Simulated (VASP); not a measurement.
# KP2Ru2 (I4/mmm) in VASP: notebook

The runs below take KP2Ru2 through relaxation of shape and atoms at fixed volume, with r2SCAN.

Program: VASP 6.6.1. These are calculated values, not measurements. Logs are shortened: lines on timing, memory, paths and dates and some standing lists are left out, and cuts for length are marked.

### 1 The cell of the first run

It takes space group I4/mmm (No. 139, tetragonal). The conventional cell has a = 3.940 Å, b = 3.940 Å, c = 11.454 Å, α = 90.00°, β = 90.00°, γ = 90.00°. Within 4.3 Å of K (site symmetry 4/mmm) lie 10 P at 3.29 to 3.97 Å and 8 Ru at 3.48 Å and 4 K at 3.94 Å. P (site symmetry 4mm) has 4 Ru at 2.26 Å within 3.0 Å. Ru (site symmetry -4m2) has 4 P at 2.26 Å and 4 Ru at 2.79 Å within 3.0 Å.

### 2 Relaxation of shape and atoms at fixed volume, r2SCAN (17.78 Å³/atom)

POSCAR

```
KP2Ru2
1.0
   -1.9698467260      1.9698467260      5.7270907431
    1.9698467260     -1.9698467260      5.7270907431
    1.9698467260      1.9698467260     -5.7270907431
K P Ru
1 2 2
Direct
    0.0000000000      0.0000000000      0.0000000000
    0.3469582234      0.3469582234      0.0000000000
    0.6530417766      0.6530417766      0.0000000000
    0.7500000000      0.2500000000      0.5000000000
    0.2500000000      0.7500000000      0.5000000000
```

INCAR.step1

```
PREC = Accurate
ENCUT = 600
ISMEAR = 0
SIGMA = 0.1
LREAL = F
LASPH = T
NELM = 100
GGA = PE
ALGO = Normal
EDIFF = 1E-4
LWAVE = T
LCHARG = F
KPAR = 4
```

INCAR.step2

```
PREC = Accurate
ENCUT = 600
EDIFF = 1E-7
ISMEAR = 0
SIGMA = 0.1
LREAL = F
LASPH = T
NELM = 100
ALGO = Normal
ISIF = 4
LWAVE = F
LCHARG = F
METAGGA = R2SCAN
LMIXTAU = T
IBRION = 2
NSW = 50
EDIFFG = -0.01
ISTART = 1
KPAR = 4
```

KPOINTS

```
regular mesh
0
Gamma
  12 12 12
```

Potentials or basis: VASP PAW PBE potentials, release 64 (K_sv, P, Ru_pv).

On the command line:

```
> cat potpaw_PBE.64/K_sv/POTCAR potpaw_PBE.64/P/POTCAR potpaw_PBE.64/Ru_pv/POTCAR > POTCAR
> cp INCAR.step1 INCAR
> mpirun -np 4 vasp_std > vasp.out
> cp INCAR.step2 INCAR
> mpirun -np 4 vasp_std > vasp.out
```

OUTCAR:

```text
PREC = Accurate
   ENCUT = 600
   EDIFF = 1E-7
   ISMEAR = 0
   LREAL = F
   LASPH = T
   NELM = 100
   ISIF = 4
   METAGGA = R2SCAN
   IBRION = 2
   NSW = 50
   EDIFFG = -0.01
   ISTART = 1

 ion  position               nearest neighbor table
   1  0.000  0.000  0.000-   3 3.29   3 3.29   3 3.29   2 3.29   3 3.29   2 3.29   2 3.29   2 3.29
                             5 3.48   4 3.48   5 3.48   4 3.48   4 3.48   4 3.48   5 3.48   5 3.48
   2  0.347  0.347  0.000-   4 2.26   5 2.26   5 2.26   4 2.26   1 3.29   1 3.29   1 3.29   1 3.29

   3  0.653  0.653  0.000-   5 2.26   4 2.26   4 2.26   5 2.26   1 3.29   1 3.29   1 3.29   1 3.29

   4  0.750  0.250  0.500-   2 2.26   3 2.26   2 2.26   3 2.26   5 2.79   5 2.79   5 2.79   5 2.79
                             1 3.48   1 3.48   1 3.48   1 3.48
   5  0.250  0.750  0.500-   2 2.26   3 2.26   2 2.26   3 2.26   4 2.79   4 2.79   4 2.79   4 2.79
                             1 3.48   1 3.48   1 3.48   1 3.48

  LATTYP: Found a body centered tetragonal cell.
 ALAT       =     3.9396934520
 C/A-ratio  =     2.9073788674

  Lattice vectors:

 A1 = (  -1.9698467260,   1.9698467260,   5.7270907431)
 A2 = (   1.9698467260,  -1.9698467260,   5.7270907431)
 A3 = (   1.9698467260,   1.9698467260,  -5.7270907431)

Analysis of symmetry for initial positions (statically):
=====================================================================
 Subroutine PRICEL returns:
 Original cell was already a primitive cell.

 Routine SETGRP: Setting up the symmetry group for a
 body centered tetragonal supercell.

 Subroutine GETGRP returns: Found 16 space group operations
 (whereof 16 operations were pure point group operations)
 out of a pool of 16 trial point group operations.

The static configuration has the point symmetry D_4h.

Analysis of symmetry for dynamics (positions and initial velocities):
=====================================================================
 Subroutine PRICEL returns:
 Original cell was already a primitive cell.

 Routine SETGRP: Setting up the symmetry group for a
 body centered tetragonal supercell.

 Subroutine GETGRP returns: Found 16 space group operations
 (whereof 16 operations were pure point group operations)
 out of a pool of 16 trial point group operations.

The dynamic configuration has the point symmetry D_4h.

 Subroutine INISYM returns: Found 16 space group operations
 (whereof 16 operations are pure point group operations),
 and found     1 'primitive' translations
[... 109 lines left out ...]
   POTIM  = 0.5000    time-step for ionic-motion
   TEBEG  =    0.0;   TEEND  =   0.0 temperature during run
   PSTRESS=    0.0 pullay stress
   NELECT =      47.0000    total number of electrons
   NUPDOWN=      -1.0000    fix difference up-down
   EMIN   =  10.00;   EMAX   =-10.00  energy-range for DOS
   EFERMI =   0.00;   METHOD = LEGACY
   ISMEAR =     0;   SIGMA  =   0.10  broadening in eV -4-tet -1-fermi 0-gaus
   EFERMI_NEDOS =   21; number of points for ismear=-14 and -15
   IALGO  =     38    algorithm
   IMIX   =      4    mixing-type and parameters
     AMIX     =   0.40;   BMIX     =  1.00
     AMIX_MAG =   1.60;   BMIX_MAG =  1.00
  volume/ion in A,a.u.               =      17.78       119.97
  Fermi-wavevector in a.u.,A,eV,Ry     =   1.323796  2.501612 23.843346  1.752436
  Thomas-Fermi vector in A             =   2.453378
   LORBIT       =      0    0 simple, 1 ext, 2 COOP (PROOUT), +10 PAW based schemes
   METAGGA = R2SCAN    functional components
   LHFCALC =     F    Hartree Fock is set to
   AEXX    =    0.0000 exact exchange contribution
   IVDW    =     0    specifies the selected vdW correction
   LEPSILON=     F    determine dielectric tensor
   LRPA    =     F    only Hartree local field effects (RPA)
 conjugate gradient relaxation of ions
 non-spin polarized calculation
 Gauss-broadening in eV      SIGMA  =   0.10
  energy-cutoff  :      600.00
  volume of cell :       88.89
 maximum number of plane-waves:      2988
 NGX is ok and might be reduce to    54
   NGX = 25   NGY = 25   NGZ = 25

--------------------------------------- Ionic step        1  -------------------------------------------

 number of electron      46.9999997 magnetization

 Free energy of the ion-electron system (eV)
  ---------------------------------------------------
  ext. energy  EPLUGINS =         0.00000000
  ---------------------------------------------------
  free energy    TOTEN  =       -78.24643014 eV

  energy without entropy =      -78.23843398  energy(sigma->0) =      -78.24243206

------------------------ aborting loop because EDIFF is reached ----------------------------------------

  FORCE on cell =-STRESS in cart. coord.  units (eV):
  Direction    XX          YY          ZZ          XY          YZ          ZX
  --------------------------------------------------------------------------------------
  -------------------------------------------------------------------------------------
  Total        6.0598743      6.0598743      4.5286698      0.0000000      0.0000000      0.0000000
  in kB      109.2232944    109.2232944     81.6248336      0.0000000      0.0000000      0.0000000
  external PRESSURE =     100.0238075 kB  Pullay stress =       0.0000000 kB
[... 182 lines left out ...]
--------------------------------------- Ionic step        6  -------------------------------------------

 number of electron      47.0000001 magnetization

 Free energy of the ion-electron system (eV)
  ---------------------------------------------------
  ext. energy  EPLUGINS =         0.00000000
  ---------------------------------------------------
  free energy    TOTEN  =       -78.27790491 eV

  energy without entropy =      -78.26950592  energy(sigma->0) =      -78.27370542

 E-fermi :   6.8712     XC(G=0): -11.5758

 val. band max:        6.8704833923   @ k =   0.1667   0.0000  -0.0000
 cond. band min:       6.8730400495   @ k =   0.2500   0.2500   0.0000
 fundamental gap:      0.0025566572
 Fermi energy:         6.8711932228

 k-point     1 :       0.0000    0.0000    0.0000
  band No.  band energies     occupation
      1     -37.2252      2.00000
      2     -37.2252      2.00000
      3     -36.8495      2.00000
      4     -36.8495      2.00000
      5     -36.8128      2.00000
      6     -36.7130      2.00000
[... 733 lines left out ...]
     27       9.6969      0.00000
     28      10.1304      0.00000

 [... further k-points ...]

------------------------ aborting loop because EDIFF is reached ----------------------------------------

  FORCE on cell =-STRESS in cart. coord.  units (eV):
  Direction    XX          YY          ZZ          XY          YZ          ZX
  --------------------------------------------------------------------------------------
  -------------------------------------------------------------------------------------
  Total        3.6406127      3.6406127      3.6412488      0.0000000     -0.0000000      0.0000000
  in kB       65.6184750     65.6184750     65.6299410      0.0000000     -0.0000000      0.0000000
  external PRESSURE =      65.6222970 kB  Pullay stress =       0.0000000 kB
[... 20 lines left out ...]
  FREE ENERGIE OF THE ION-ELECTRON SYSTEM (eV)
  ---------------------------------------------------
  free  energy   TOTEN  =       -78.2779049111 eV

  energy  without entropy=      -78.2695059237  energy(sigma->0) =      -78.27370542

 reached required accuracy - stopping structural energy minimisation
```

Wall time 47 min (4 MPI ranks of Intel Xeon 6975P-C (Granite Rapids), shared host); peak memory 0.78 GiB.

Results:

```
Free energy                  : -78.2779 eV
Energy gained by relaxing    : 6.3 meV/atom
Ionic steps                  : 6
Pressure after relaxing      : 6.6 GPa
Largest force after relaxing : 0.008 eV/Å
Band gap on the k mesh       : zero (an odd number of electrons rules out a gap without spin polarisation)
```

Forces in eV/Å, atoms in the order of the input:
```
K    0.000  0.000  0.000
P    0.000  0.000  0.008
P    0.000  0.000 -0.008
Ru   0.000  0.000  0.000
Ru   0.000  0.000  0.000
```

Step by step:
```
step  energy change (eV)  largest force (eV/Å)  pressure (GPa)  volume (Å³)
   1              0.0000                0.5614           10.00        88.89
   2             -0.0284                0.1086            7.54        88.89
   3             -0.0306                0.0651            6.59        88.89
   4             -0.0306                0.0531            6.66        88.89
   5             -0.0313                0.0188            6.60        88.89
   6             -0.0315                0.0085            6.56        88.89
```

Final structure:
```cif
data_structure
_symmetry_space_group_name_H-M 'P 1'
_symmetry_Int_Tables_number 1
_cell_length_a 6.2890
_cell_length_b 6.2890
_cell_length_c 6.2890
_cell_angle_alpha 143.155
_cell_angle_beta 143.155
_cell_angle_gamma 53.093
_cell_volume 88.89
loop_
_atom_site_label
_atom_site_type_symbol
_atom_site_fract_x
_atom_site_fract_y
_atom_site_fract_z
_atom_site_occupancy
K1 K 0.00000 0.00000 0.00000 1
P1 P 0.34984 0.34984 0.00000 1
P2 P 0.65016 0.65016 0.00000 1
Ru1 Ru 0.75000 0.25000 0.50000 1
Ru2 Ru 0.25000 0.75000 0.50000 1
```

Levels at points of the mesh, in eV from the Fermi level:
```tsv
k point	band 21	band 22	band 23	band 24	band 25	band 26	band 27	band 28
(0.00, 0.00, 0.00)	-0.27	-0.21	0.61	0.61	1.79	3.73	4.12	4.15
(0.50, 0.00, 0.00)	-2.20	-2.16	-1.04	-0.40	2.79	2.88	3.03	3.71
(0.50, 0.50, 0.00)	-2.55	-0.74	-0.73	-0.52	-0.20	-0.16	2.05	2.14
(0.50, 0.50, 0.50)	-0.26	0.73	0.73	1.60	1.65	1.79	4.73	4.73
```

Caveat: the PAW data sets were made with another functional, which shifts forces and pressure a little.

(Part 1 of 2 ends here.)

The gap in the log of VASP goes by the Fermi energy; the results here count the filled bands.